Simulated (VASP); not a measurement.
# EuBPd3 (Pm-3m) in VASP: single point with PBE

Aim: the single point of EuBPd3 with PBE.

Program: VASP 6.6.1. These are calculated values, not measurements. Logs are shortened: lines on timing, memory, paths and dates and some standing lists are left out, and cuts for length are marked.

## (1) The crystal as given

The structure is cubic, space group Pm-3m (No. 221). Conventional cell: a = 4.232 Å, b = 4.232 Å, c = 4.232 Å, α = 90.00°, β = 90.00°, γ = 90.00°. Eu (site symmetry m-3m) is surrounded by 12 Pd at 2.99 Å. Around Pd (site symmetry 4/mmm) lie 2 B at 2.12 Å. B (site symmetry m-3m) is surrounded by 6 Pd at 2.12 Å.

## (2) Single point, PBE, collinear spin, twin_end start

The input, INCAR:

```
PREC = Accurate
ENCUT = 520
EDIFF = 1E-6
ISMEAR = -1
SIGMA = 0.1
LREAL = F
LASPH = T
NELM = 150
ALGO = Normal
ISIF = 2
LWAVE = F
LCHARG = T
ISPIN = 2
MAGMOM = 7.24 -0.01 -0.01 -0.01 0
LORBIT = 11
LMAXMIX = 6
GGA = PE
LELF = T
LVHAR = T
NBANDS = 37
```

The input, KPOINTS:

```
regular mesh
0
Gamma
  6 6 6
```

The input, POSCAR:

```
EuBPd3
1.0
    4.2321580600      0.0000000000      0.0000000000
    0.0000000000      4.2321580600      0.0000000000
    0.0000000000      0.0000000000      4.2321580600
Eu Pd B
1 3 1
Direct
    0.0000000000      0.0000000000      0.0000000000
    0.0000000000      0.5000000000      0.5000000000
    0.5000000000      0.0000000000      0.5000000000
    0.5000000000      0.5000000000      0.0000000000
    0.5000000000      0.5000000000      0.5000000000
```

Potentials or basis: VASP PAW PBE potentials, release 64 (Eu, Pd, B).

The run is started by

```console
$ cat potpaw_PBE.64/Eu/POTCAR potpaw_PBE.64/Pd/POTCAR potpaw_PBE.64/B/POTCAR > POTCAR
$ mpirun -np 1 vasp_std > vasp.out
```

OUTCAR:

```text
PREC = Accurate
   ENCUT = 520
   EDIFF = 1E-6
   ISMEAR = -1
   LREAL = F
   LASPH = T
   NELM = 150
   ISIF = 2
   ISPIN = 2
   LORBIT = 11
   GGA = PE

 ion  position               nearest neighbor table
   1  0.000  0.000  0.000-   2 2.99   3 2.99   4 2.99   2 2.99   3 2.99   2 2.99   4 2.99   2 2.99
                             3 2.99   4 2.99   3 2.99   4 2.99
   2  0.000  0.500  0.500-   5 2.12   5 2.12   4 2.99   1 2.99   1 2.99   4 2.99   1 2.99   3 2.99
                             1 2.99   3 2.99   4 2.99   3 2.99   4 2.99   3 2.99
   3  0.500  0.000  0.500-   5 2.12   5 2.12   4 2.99   1 2.99   1 2.99   4 2.99   2 2.99   4 2.99
                             2 2.99   4 2.99   1 2.99   2 2.99   1 2.99   2 2.99
   4  0.500  0.500  0.000-   5 2.12   5 2.12   3 2.99   1 2.99   2 2.99   3 2.99   2 2.99   1 2.99
                             3 2.99   3 2.99   1 2.99   2 2.99   2 2.99   1 2.99
   5  0.500  0.500  0.500-   2 2.12   3 2.12   4 2.12   4 2.12   3 2.12   2 2.12

  LATTYP: Found a simple cubic cell.
 ALAT       =     4.2321580600

  Lattice vectors:

 A1 = (   4.2321580600,   0.0000000000,   0.0000000000)
 A2 = (   0.0000000000,   4.2321580600,   0.0000000000)
 A3 = (   0.0000000000,   0.0000000000,   4.2321580600)

Analysis of symmetry for initial positions (statically):
=====================================================================
 Subroutine PRICEL returns:
 Original cell was already a primitive cell.

 Routine SETGRP: Setting up the symmetry group for a
 simple cubic supercell.

 Subroutine GETGRP returns: Found 48 space group operations
 (whereof 48 operations were pure point group operations)
 out of a pool of 48 trial point group operations.

The static configuration has the point symmetry O_h .

Analysis of symmetry for dynamics (positions and initial velocities):
=====================================================================
 Subroutine PRICEL returns:
 Original cell was already a primitive cell.

 Routine SETGRP: Setting up the symmetry group for a
 simple cubic supercell.

 Subroutine GETGRP returns: Found 48 space group operations
 (whereof 48 operations were pure point group operations)
 out of a pool of 48 trial point group operations.

The dynamic configuration has the point symmetry O_h .

Analysis of structural, dynamic, and magnetic symmetry:
=====================================================================
 Subroutine PRICEL returns:
 Original cell was already a primitive cell.

 Routine SETGRP: Setting up the symmetry group for a
 simple cubic supercell.

 Subroutine GETGRP returns: Found 48 space group operations
 (whereof 48 operations were pure point group operations)
 out of a pool of 48 trial point group operations.

The overall configuration has the point symmetry O_h .

 Subroutine INISYM returns: Found 48 space group operations
 (whereof 48 operations are pure point group operations),
 and found     1 'primitive' translations

----------------------------------------------------------------------------------------

                                     Primitive cell

  volume of cell :      75.8029

  direct lattice vectors                    reciprocal lattice vectors
     4.232158060  0.000000000  0.000000000     0.236286071  0.000000000  0.000000000
     0.000000000  4.232158060  0.000000000     0.000000000  0.236286071  0.000000000
     0.000000000  0.000000000  4.232158060     0.000000000  0.000000000  0.236286071

  length of vectors
     4.232158060  4.232158060  4.232158060     0.236286071  0.236286071  0.236286071

  position of ions in fractional coordinates (direct lattice)
     0.000000000  0.000000000  0.000000000
     0.000000000  0.500000000  0.500000000
     0.500000000  0.000000000  0.500000000
     0.500000000  0.500000000  0.000000000
     0.500000000  0.500000000  0.500000000

  ion indices of the primitive-cell ions
   primitive index   ion index
                 1           1
                 2           2
                 3           3
                 4           4
                 5           5

----------------------------------------------------------------------------------------
[... 45 lines left out ...]
  0.500000  0.500000  0.333333      6.000000
  0.500000  0.500000  0.500000      1.000000
   k-points           NKPTS =     20   k-points in BZ     NKDIM =     20   number of bands    NBANDS=     37
   number of dos      NEDOS =    301   number of ions     NIONS =      5
   total plane-waves  NPLWV =  32768
   dimension x,y,z NGX =    32 NGY =   32 NGZ =   32
   dimension x,y,z NGXF=    64 NGYF=   64 NGZF=   64
   ions per type =               1   3   1
   NGX,Y,Z   is equivalent  to a cutoff of  12.57, 12.57, 12.57 a.u.
   NGXF,Y,Z  is equivalent  to a cutoff of  25.14, 25.14, 25.14 a.u.
 SYSTEM =  unknown system
   PREC   = accura    normal or accurate (medium, high low for compatibility)
   ISTART =      0    job   : 0-new  1-cont  2-samecut
   ICHARG =      2    charge: 1-file 2-atom 10-const
   ISPIN  =      2    spin polarized calculation?
   LNONCOLLINEAR =      F non collinear calculations
   LSORBIT =      F    spin-orbit coupling
   LASPH  =      T    aspherical Exc in radial PAW
   ENCUT  =  520.0 eV  38.22 Ry    6.18 a.u.   7.87  7.87  7.87*2*pi/ulx,y,z
   NELM   =    150;   NELMIN=  2; NELMDL= -5     # of ELM steps
   EDIFF  = 0.1E-05   stopping-criterion for ELM
   LREAL  =      F    real-space projection
   EDIFFG = 0.1E-04   stopping-criterion for IOM
   NSW    =      0    number of steps for IOM
   IBRION =     -1    ionic relax: 0-MD 1-quasi-New 2-CG
   NFREE  =      0    steps in history (QN), initial steepest desc. (CG)
   ISIF   =      2    stress and relaxation
   ISYM   =      2    0-nonsym 1-usesym 2-fastsym
   POTIM  = 0.5000    time-step for ionic-motion
   TEBEG  =    0.0;   TEEND  =   0.0 temperature during run
   PSTRESS=    0.0 pullay stress
   NELECT =      50.0000    total number of electrons
   NUPDOWN=      -1.0000    fix difference up-down
   EMIN   =  10.00;   EMAX   =-10.00  energy-range for DOS
   EFERMI =   0.00;   METHOD = LEGACY
   ISMEAR =    -1;   SIGMA  =   0.10  broadening in eV -4-tet -1-fermi 0-gaus
   EFERMI_NEDOS =   21; number of points for ismear=-14 and -15
   IALGO  =     38    algorithm
   IMIX   =      4    mixing-type and parameters
     AMIX     =   0.40;   BMIX     =  1.00
     AMIX_MAG =   1.60;   BMIX_MAG =  1.00
  volume/ion in A,a.u.               =      15.16       102.31
  Fermi-wavevector in a.u.,A,eV,Ry     =   1.425070  2.692992 27.631056  2.030825
  Thomas-Fermi vector in A             =   2.545494
   LORBIT       =     11    0 simple, 1 ext, 2 COOP (PROOUT), +10 PAW based schemes
   GGA     = PE    functional components
   LHFCALC =     F    Hartree Fock is set to
   AEXX    =    0.0000 exact exchange contribution
   IVDW    =     0    specifies the selected vdW correction
   LEPSILON=     F    determine dielectric tensor
   LRPA    =     F    only Hartree local field effects (RPA)
 spin polarized calculation
  energy-cutoff  :      520.00
  volume of cell :       75.80
 maximum number of plane-waves:      2054
 NGX is ok and might be reduce to    32
   NGX = 15   NGY = 15   NGZ = 15

 number of electron      49.9999985 magnetization       6.7249322

 Free energy of the ion-electron system (eV)
  ---------------------------------------------------
  ext. energy  EPLUGINS =         0.00000000
  ---------------------------------------------------
  free energy    TOTEN  =       -36.18543769 eV

  energy without entropy =      -35.97121644  energy(sigma->0) =      -36.07832707

 E-fermi :   8.5186     XC(G=0): -12.4319

 val. band max:        8.5151926722   @ k =   0.5000   0.3333   0.1667
 cond. band min:       8.5243292652   @ k =   0.5000   0.5000   0.0000
 fundamental gap:      0.0091365930
 Fermi energy:         8.5185631370

 spin component 1

 k-point     1 :       0.0000    0.0000    0.0000
  band No.  band energies     occupation
      1     -32.7127      1.00000
      2     -11.4684      1.00000
      3     -11.4684      1.00000
      4     -11.4684      1.00000
      5      -2.1830      1.00000
      6       2.5530      1.00000
[... 789 lines left out ...]
     36      15.3746      0.00000
     37      15.3746      0.00000
 Fermi energy:         8.5185631370

 spin component 2

 k-point     1 :       0.0000    0.0000    0.0000
  band No.  band energies     occupation
      1     -29.7281      1.00000
      2      -9.3439      1.00000
      3      -9.3439      1.00000
      4      -9.3439      1.00000
      5      -2.1746      1.00000
      6       2.7437      1.00000
[... 789 lines left out ...]
     36      15.9736      0.00000
     37      15.9736      0.00000

------------------------ aborting loop because EDIFF is reached ----------------------------------------

  FORCE on cell =-STRESS in cart. coord.  units (eV):
  Direction    XX          YY          ZZ          XY          YZ          ZX
  --------------------------------------------------------------------------------------
  -------------------------------------------------------------------------------------
  Total        6.6587580      6.6587580      6.6587580      0.0000000     -0.0000000     -0.0000000
  in kB      140.7402045    140.7402045    140.7402045      0.0000000     -0.0000000     -0.0000000
  external PRESSURE =     140.7402045 kB  Pullay stress =       0.0000000 kB

 VOLUME and BASIS-vectors are now :
 -----------------------------------------------------------------------------
  energy-cutoff  :      520.00
  volume of cell :       75.80
      direct lattice vectors                 reciprocal lattice vectors
     4.232158060  0.000000000  0.000000000     0.236286071  0.000000000  0.000000000
     0.000000000  4.232158060  0.000000000     0.000000000  0.236286071  0.000000000
     0.000000000  0.000000000  4.232158060     0.000000000  0.000000000  0.236286071

 POSITION                                       TOTAL-FORCE (eV/Angst)
 -----------------------------------------------------------------------------------
      0.00000      0.00000      0.00000         0.000000      0.000000      0.000000
      0.00000      2.11608      2.11608         0.000000      0.000000      0.000000
      2.11608      0.00000      2.11608         0.000000      0.000000      0.000000
      2.11608      2.11608      0.00000         0.000000      0.000000      0.000000
      2.11608      2.11608      2.11608         0.000000      0.000000      0.000000
 -----------------------------------------------------------------------------------
    total drift:                                0.000000     -0.000000     -0.000000

  FREE ENERGIE OF THE ION-ELECTRON SYSTEM (eV)
  ---------------------------------------------------
  free  energy   TOTEN  =       -36.1854376935 eV

  energy  without entropy=      -35.9712164448  energy(sigma->0) =      -36.07832707

 total charge

# of ion       s       p       d       f       tot
--------------------------------------------------
    1        2.073   5.760   0.441   6.528  14.802
    2        0.552   0.542   8.598   0.000   9.693
    3        0.552   0.542   8.598   0.000   9.693
    4        0.552   0.542   8.598   0.000   9.693
    5        0.724   1.104   0.000   0.000   1.828
--------------------------------------------------
tot          4.455   8.491  26.235   6.528  45.709

 magnetization (x)

# of ion       s       p       d       f       tot
--------------------------------------------------
    1       -0.006  -0.101   0.071   6.463   6.428
    2        0.005   0.008  -0.011   0.000   0.002
    3        0.005   0.008  -0.011   0.000   0.002
    4        0.005   0.008  -0.011   0.000   0.002
    5       -0.000  -0.003   0.000   0.000  -0.004
--------------------------------------------------
tot          0.008  -0.080   0.040   6.463   6.431
```

Wall time 5.6 min (1 thread of AMD EPYC 7R43 (Zen 3), shared host); peak memory 0.22 GiB.

What came out:

```yaml
Free_energy: -36.1854 eV
Pressure: 14.1 GPa
Band_gap_on_the_k_mesh: none (metal or under the smearing width)
Net_moment: 6.72 μB per cell
Site_moments: Eu +6.43; Pd +0.00; B -0.00 μB
Valence_electrons_inside_the_program's_atomic_spheres: Eu 14.80; Pd 9.69; B 1.83
```

Caveat: spin-orbit coupling is left out, which moves the levels of the heavy elements; a cell with one magnetic atom can't hold antiferromagnetic order, which such compounds often take; without U or exact exchange the f levels are misplaced, which can shift volumes. The state reached can hang on the start; a lower one may exist.
